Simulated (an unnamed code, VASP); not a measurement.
# Mg11B24C24: VASP beside the unnamed code, part 2 of 2

Aim: how closely do two programs agree when they are given the same cell, functional and k mesh? Of the first pair: The structure shown is the start of the unnamed-code relaxation below; VASP solves that cell, so the two are compared at the walk's first step.

VASP 6.6.1 and the unnamed code.

So far: The structure; the unnamed code: relaxation, HSE06.

In doubt: a hybrid run on one k-point (unnamed code), which bears on gaps, levels and energies.

### 3. VASP: single point, HSE06, start cell, pair 1

Level of this step: HSE06; plane waves and PAW (Mg, B, C) (VASP).

The same cell, functional and mesh now go to VASP, with its own data sets.

Lines of VASP's logs that name or quote its potential files are left out.

The run reads the wave functions of an earlier VASP run, which isn't shown here.

The input, INCAR:

```
SYSTEM = Mg11B24C24
PREC = Accurate
ENCUT = 520
EDIFF = 1E-06
NELM = 100
ISMEAR = 0
SIGMA = 0.01
LREAL = Auto
ALGO = Normal
LHFCALC = .TRUE.
AEXX = 0.25
GGA = PE
HFSCREEN = 0.208
LASPH = .TRUE.
NELECT = 192
NBANDS = 137
PRECFOCK = Fast
LORBIT = 11
LWAVE = .FALSE.
LCHARG = .FALSE.
ISIF = 2
```

The input, POSCAR:

```
Mg11B24C24
1.0
    4.6171364732      7.1705446614      0.0000000000
   -4.6171364732      7.1705446614      0.0000000000
    0.0000000000      0.0000000000      8.2977687449
Mg B C
11 24 24
Direct
    0.9994603479      0.5048872534      0.1667336175
    0.4953130932      0.0036661572      0.1657410615
    0.9965942649      0.9979030848      0.9996894346
    0.4962787253      0.5016760100      0.9966691046
    0.0020782481      0.4949049196      0.4992862693
    0.4958192042      0.0044165755      0.4994418533
    0.0028315550      0.9981199767      0.3293725198
    0.4957059926      0.4995843705      0.3319129617
    0.9966541610      0.4997194296      0.8365750135
    0.5041250405      0.9957491210      0.8345597730
    0.9990872243      0.9999559446      0.6713910897
    0.3071096136      0.4179538572      0.1669463253
    0.8057656707      0.9188621761      0.1682201617
    0.1901147864      0.0770117835      0.1630787796
    0.6956731075      0.5754979723      0.1707943477
    0.4220676295      0.8101800473      0.9963797497
    0.9210512976      0.3115718039      0.0019473910
    0.0756128623      0.6896984577      0.9982926736
    0.5754880864      0.1907528701      0.9968057678
    0.3029805929      0.4245487994      0.4968438055
    0.8031388436      0.9271386438      0.4984521896
    0.1893840796      0.0806028030      0.5027535869
    0.6973171423      0.5753255133      0.5028028773
    0.4254157939      0.8097468637      0.3336654811
    0.9218926986      0.3115223930      0.3315948039
    0.0722037347      0.6957510386      0.3340310010
    0.5802325038      0.1880695235      0.3333892622
    0.3060747033      0.4189028605      0.8354396481
    0.8064988255      0.9209585135      0.8289512773
    0.1891997336      0.0808420961      0.8357210490
    0.6935943595      0.5748896162      0.8290914355
    0.4201805268      0.8090551054      0.6626429549
    0.9257978653      0.3075434523      0.6699846876
    0.0817923145      0.6922180657      0.6687536337
    0.5774355632      0.1888286830      0.6645996255
    0.0027983168      0.2156683512      0.1625849119
    0.5052771770      0.7131471426      0.1664398036
    0.4928516409      0.2833702869      0.1688498490
    0.9931068350      0.7834522134      0.1692799647
    0.2194104875      0.5066495604      0.0002305439
    0.7180607818      0.0017323780      0.9952746333
    0.2824076432      0.9981783420      0.9953344084
    0.7866928928      0.4963397685      0.9990592652
    0.0015281325      0.2171747797      0.4955387558
    0.5043374585      0.7145950512      0.4966139846
    0.4961222087      0.2799037786      0.5039625866
    0.0016733219      0.7823603330      0.4987345547
    0.2159470653      0.5026602711      0.3291128114
    0.7160164227      0.0039064344      0.3376557104
    0.2801839378      0.0022091626      0.3350957451
    0.7864904994      0.4938054103      0.3341196996
    0.0022161434      0.2215332474      0.8369012458
    0.5013201054      0.7150805185      0.8305889465
    0.4926912023      0.2832501330      0.8315137734
    0.9950538031      0.7789882816      0.8351905450
    0.2233275673      0.5006410076      0.6658647848
    0.7170188576      0.0030239347      0.6619862723
    0.2837957413      0.9983908197      0.6706837912
    0.7839170215      0.4923529736      0.6658779209
```

The input, KPOINTS:

```
Automatic mesh
0
Gamma
1 1 1
0 0 0
```

PAW data sets: Mg, B and C (PBE family, release 64).

On the command line:

```bash
> export OMP_NUM_THREADS=3
> mpirun -np 1 vasp_gam
```

Numbers of over 12 decimals in the logs are rounded to 6 here.

Log:

```text
[banner, memory and clock lines left out]
running    1 mpi-ranks, on    1 nodes
[...]
Offloading initialized ...    1 GPUs detected
[...]
LDA part: xc-table for (Slater+PW92), standard interpolation
 found WAVECAR, reading the header
 POSCAR, INCAR and KPOINTS ok, starting setup
[...]
reading WAVECAR
 the WAVECAR file was read successfully
 initial charge from wavefunction
 entering main loop
       N       E                     dE             d eps       ncg     rms          rms(c)
DAV:   1    -0.447649262504E+03   -0.44765E+03   -0.58245E+00   300   0.689E+00    0.251E+00
DAV:   2    -0.447699520234E+03   -0.50258E-01   -0.20407E-01   324   0.115E+00    0.174E+00
DAV:   3    -0.447685749836E+03    0.13770E-01   -0.14978E-02   324   0.341E-01    0.101E+00
DAV:   4    -0.447681934382E+03    0.38155E-02   -0.53839E-03   316   0.184E-01    0.575E-01
[...]
DAV:  10    -0.447680236520E+03    0.39546E-05   -0.18957E-06   204   0.451E-03    0.172E-02
DAV:  11    -0.447680235399E+03    0.11216E-05   -0.80806E-07   179   0.291E-03    0.961E-03
DAV:  12    -0.447680235118E+03    0.28044E-06   -0.22102E-07   172   0.154E-03
   1 F= -.44768024E+03 E0= -.44768024E+03  d E =-.456278E-18
```

From OUTCAR (step 3):

```text
  Total       17.9664046     12.2674115     -5.6507596      0.9987122     -0.8949040      0.9521419
  in kB       52.3908661     35.7723390    -16.4778762      2.9122910     -2.6095813      2.7764898
  external PRESSURE =      23.8951096 kB  Pullay stress =       0.0000000 kB

 POSITION                                       TOTAL-FORCE (eV/Angst)
 -----------------------------------------------------------------------------------
      2.28351     10.78699      1.38352         0.086882     -0.142224      0.023951
      2.27000      3.57795      1.37528         0.036046      0.043699      0.066391
     -0.00604     14.30163      8.29519        -0.127341      0.112702     -0.014272
     -0.02492      7.15588      8.27013         0.078855      0.099976     -1.202403
     -2.27545      3.56364      4.14296        -0.009405      0.323175      0.527102
      2.26887      3.58696      4.14425        -0.050956     -0.148685      0.061112
     -4.59538      7.17737      2.73306        -0.142485      0.105100      0.521208
     -0.01791      7.13677      2.75414         0.034622      0.163351      1.525973
      2.29442     10.72981      6.94171         0.115463      0.377166     -0.736952
     -2.26990     10.75491      6.92498        -0.182959     -0.147456     -0.326493
     -0.00401     14.33423      5.57105        -0.006576      0.081671     -0.592636
     -0.51178      5.19910      1.38528        -1.398199      0.329991     -0.305930
     -0.52218     12.36652      1.39585        -1.233271      0.277246     -0.329959
      0.52221      1.91544      1.35319         0.828444      0.464261      0.474455
[...]
-----------------------------------------------------------------------------------
    total drift:                               -0.001822      0.001512      0.009730

  FREE ENERGIE OF THE ION-ELECTRON SYSTEM (eV)
  ---------------------------------------------------
  free  energy   TOTEN  =      -447.6802351183 eV

  energy  without entropy=     -447.6802351183  energy(sigma->0) =     -447.68023512

[... 2 further parts left out ...]
[key lines of the parts left out:]
E-fermi :   4.0383
```

The k-mesh is coarse for exact exchange; levels may shift by about 0.1 eV on a finer one.

### 4. Side by side

Known differences besides the potentials themselves: exact exchange at q = 0 is treated differently, which shows on coarse meshes; VASP keeps PBE cores, the unnamed code makes them for the functional; fixed occupations in the unnamed code, narrow Gaussian smearing in VASP; the cutoff is 420 eV in the unnamed code and 520 eV in VASP (PREC = Accurate, projectors in real space); VASP takes a coarser grid for exact exchange (PRECFOCK = Fast). Total energies have different zeros and are not compared.

Forces on 9 of the 59 atoms, those with the largest forces and the largest differences (eV/Å; atoms numbered as in POSCAR):

```tsv
atom	unnamed code x, y, z	VASP x, y, z
B25	1.968, -0.809, -0.251	1.990, -0.813, -0.257
B27	-2.547, 0.079, 1.163	-2.562, 0.087, 1.158
B32	2.452, -0.984, 0.539	2.464, -0.984, 0.536
B35	-2.702, 1.020, 0.644	-2.711, 1.019, 0.652
C36	-0.983, -0.027, 0.884	-1.006, -0.032, 0.886
C43	-1.512, 0.097, 0.683	-1.534, 0.095, 0.676
C46	0.241, -0.655, -2.098	0.243, -0.646, -2.096
C49	1.301, -0.357, -2.043	1.317, -0.361, -2.045
C54	1.994, -0.792, 0.793	1.997, -0.780, 0.786
```

The forces differ by 8.2 meV/Å r.m.s., which is 1.0 % of the r.m.s. force of 0.854 eV/Å (both taken over all components). The cell carries a charge of -2 e against a uniform background, so its pressure also hangs on how the neutralising background is counted, and in a defect's cell a gap may be the spacing between its levels.

### 5. The unnamed code: relaxation, HSE06

This run makes the geometry at which the two programs are then compared.

The structure compared here is the end of the unnamed-code relaxation.

This is the run of step 2 again, met here at its other cell.

### 6. VASP: single point, HSE06, relaxed atoms in a fixed cell, pair 2

The same cell, functional and mesh now go to VASP, with its own data sets.

The run reads the wave functions of an earlier VASP run, which isn't shown here.

INCAR is that of step 3.

The input, POSCAR:

```
Mg11B24C24
1.0
    4.6171364700      7.1705446600      0.0000000000
   -4.6171364700      7.1705446600      0.0000000000
    0.0000000000      0.0000000000      8.2977687300
Mg B C
11 24 24
Direct
    0.9995104408      0.4998082440      0.1662456721
    0.4995118873      0.9998025107      0.1662535799
    0.9994908670      0.9998243047      0.9993339711
    0.4995297186      0.4997474091      0.9809721487
    0.9995009654      0.4997963877      0.5005294561
    0.4995298077      0.9997481337      0.5006867938
    0.9995991069      0.9997572132      0.3331810327
    0.4994992353      0.4997649423      0.3515326467
    0.9995415206      0.4997381088      0.8319498948
    0.4995630780      0.9997234995      0.8318261715
    0.9995342982      0.9997807863      0.6662564283
    0.3023810619      0.4328596653      0.1662444316
    0.8015605345      0.9308578478      0.1662568066
    0.1975033951      0.0687018747      0.1662507160
    0.6966758034      0.5666884022      0.1662659941
    0.4340050962      0.8013968612      0.9986457164
    0.9291795271      0.3011337827      0.9995011898
    0.0699221477      0.6984354029      0.9995037541
    0.5650338542      0.1981350394      0.9986392078
    0.3011122374      0.4302852869      0.5027805686
    0.8015933563      0.9314108088      0.4999274389
    0.1974738657      0.0681345372      0.4999433659
    0.6979103405      0.5692046180      0.5027908518
    0.4340029887      0.8013869690      0.3338725052
    0.9291563454      0.3011208883      0.3330116588
    0.0699114741      0.6984286401      0.3330109750
    0.5650256301      0.1981187929      0.3338703248
    0.3011385752      0.4303263568      0.8297204835
    0.8015982879      0.9314171346      0.8325650709
    0.1974837424      0.0681433223      0.8325761613
    0.6979339816      0.5692362974      0.8297380782
    0.4338107222      0.7958243273      0.6662582277
    0.9287143081      0.3037485727      0.6662537322
    0.0703674610      0.6958115212      0.6662560987
    0.5652238162      0.2036819100      0.6662537723
    0.0067647383      0.2118211921      0.1662579747
    0.5092927236      0.7129221108      0.1662526636
    0.4897540575      0.2866004838      0.1662587743
    0.9923096316      0.7877440972      0.1662593941
    0.2128605450      0.5094789567      0.9990871543
    0.7131327466      0.0077797611      0.9998611267
    0.2859427527      0.9917700852      0.9998681534
    0.7862287818      0.4901032524      0.9991053759
    0.0068383566      0.2122188917      0.4995219382
    0.5130984945      0.7171203685      0.4993650617
    0.4859044750      0.2823651200      0.4993582743
    0.9922263684      0.7873359824      0.4995210945
    0.2128272337      0.5094495771      0.3334109465
    0.7131274786      0.0077668054      0.3326409496
    0.2859266982      0.9917535524      0.3326454334
    0.7861941183      0.4900787094      0.3334307077
    0.0068559072      0.2122349964      0.8329937746
    0.5131106689      0.7171234945      0.8331553824
    0.4859287739      0.2823874314      0.8331421879
    0.9922342155      0.7873452404      0.8329954638
    0.2079772697      0.5051725881      0.6662487470
    0.7135791107      0.0106600841      0.6662473904
    0.2855063985      0.9888810375      0.6662586962
    0.7910644707      0.4943754274      0.6662585303
```

KPOINTS is that of step 3.

Log:

```text
[... set-up lines as in an earlier step ...]
 entering main loop
       N       E                     dE             d eps       ncg     rms          rms(c)
DAV:   1    -0.449538489696E+03   -0.44954E+03   -0.57998E+00   292   0.686E+00    0.252E+00
DAV:   2    -0.449588990051E+03   -0.50500E-01   -0.19333E-01   316   0.110E+00    0.175E+00
DAV:   3    -0.449575543809E+03    0.13446E-01   -0.13410E-02   316   0.311E-01    0.101E+00
DAV:   4    -0.449571641250E+03    0.39026E-02   -0.48185E-03   308   0.171E-01    0.573E-01
[...]
DAV:  10    -0.449569993379E+03    0.40033E-05   -0.16613E-06   179   0.427E-03    0.171E-02
DAV:  11    -0.449569992232E+03    0.11478E-05   -0.75627E-07   180   0.286E-03    0.952E-03
DAV:  12    -0.449569991943E+03    0.28838E-06   -0.19895E-07   171   0.149E-03
   1 F= -.44956999E+03 E0= -.44956999E+03  d E =-.668476E-18
```

Parts of OUTCAR (step 6):

```text
  Total       20.0342516     15.7139482     -8.2526937      0.7891846     -0.0073696     -0.0067069
  in kB       58.4208036     45.8225993    -24.0652363      2.3012988     -0.0214902     -0.0195577
  external PRESSURE =      26.7260556 kB  Pullay stress =       0.0000000 kB

 POSITION                                       TOTAL-FORCE (eV/Angst)
 -----------------------------------------------------------------------------------
      2.30719     10.75093      1.37947         0.000298      0.000395      0.000968
     -2.30991     10.75090      1.37953         0.001387     -0.001058      0.000503
     -0.00154     14.33618      8.29224         0.001316     -0.000949      0.000700
     -0.00101      7.16536      8.13988        -0.000251      0.001415      0.007558
      2.30720     10.75078      4.15328        -0.000372      0.000940      0.003871
     -2.30958     10.75064      4.15458         0.000525      0.000386      0.002274
     -0.00073     14.33647      2.76466        -0.000656     -0.003212     -0.001570
     -0.00123      7.16527      2.91694         0.000567      0.000019     -0.006161
      2.30766     10.75065      6.90333        -0.000936      0.002142     -0.000971
     -2.30931     10.75070      6.90230        -0.000729     -0.000525     -0.001489
     -0.00114     14.33618      5.52844         0.000083     -0.000238      0.000578
     -0.60244      5.27208      1.37946        -0.011641     -0.002277      0.002465
     -0.59698     12.42238      1.37956        -0.001571     -0.001323      0.000590
      0.59469      1.90884      1.37951         0.003384      0.000014      0.001193
[...]
-----------------------------------------------------------------------------------
    total drift:                                0.011688      0.008761     -0.007923

  FREE ENERGIE OF THE ION-ELECTRON SYSTEM (eV)
  ---------------------------------------------------
  free  energy   TOTEN  =      -449.5699919432 eV

  energy  without entropy=     -449.5699919432  energy(sigma->0) =     -449.56999194

[... 2 further parts left out ...]
[key lines of the parts left out:]
E-fermi :   4.0351
```

The run ends at a pressure of 2.67 GPa, with forces up to 0.019 eV/Å.

### 7. Differences

Both answers:

```tsv
quantity	unnamed code	VASP	difference
gap on the k mesh (eV)	2.520	2.558	-0.038
```

The largest component of a force difference here is 17 meV/Å. A gap on the mesh is an upper bound, since the band edges may lie between its points. The cell carries a charge of -2 e against a uniform background, so its pressure also hangs on how the neutralising background is counted, and in a defect's cell a gap may be the spacing between its levels.

### 8. Summary of results

* r.m.s. force difference (single point, HSE06, start cell, pair 1): 0.96 % of the r.m.s. force
* difference in gap on the k mesh (single point, HSE06, relaxed atoms in a fixed cell, pair 2): -0.038 eV

In words: The difference in gap on the k mesh is -0.038 eV (single point, HSE06, relaxed atoms in a fixed cell, pair 2), within the 0.08 eV picked in this series as the mark of a large difference. The data sets hold unlike numbers of valence electrons (280 in the unnamed code and 192 in VASP), so part of the differences may come from the potentials. Such differences can come from data sets, numerical settings and the points named under the comparisons, not from the functional's error against experiment.

[Lines on the potential files, build, host, timing and source positions are cut from VASP's logs without a mark.]

[Logs are printed without paths, hosts, clocks, repeated set-up lines and the standing remarks that a program may print on its own settings, such as how far it seeks lower states.]

[Hosts, paths, dates, database ids (printed as entryN), source tags and the programs' standing remarks are cut or masked in the printed files.]

[VASP runs that did not converge can be left out without a line of their own.]
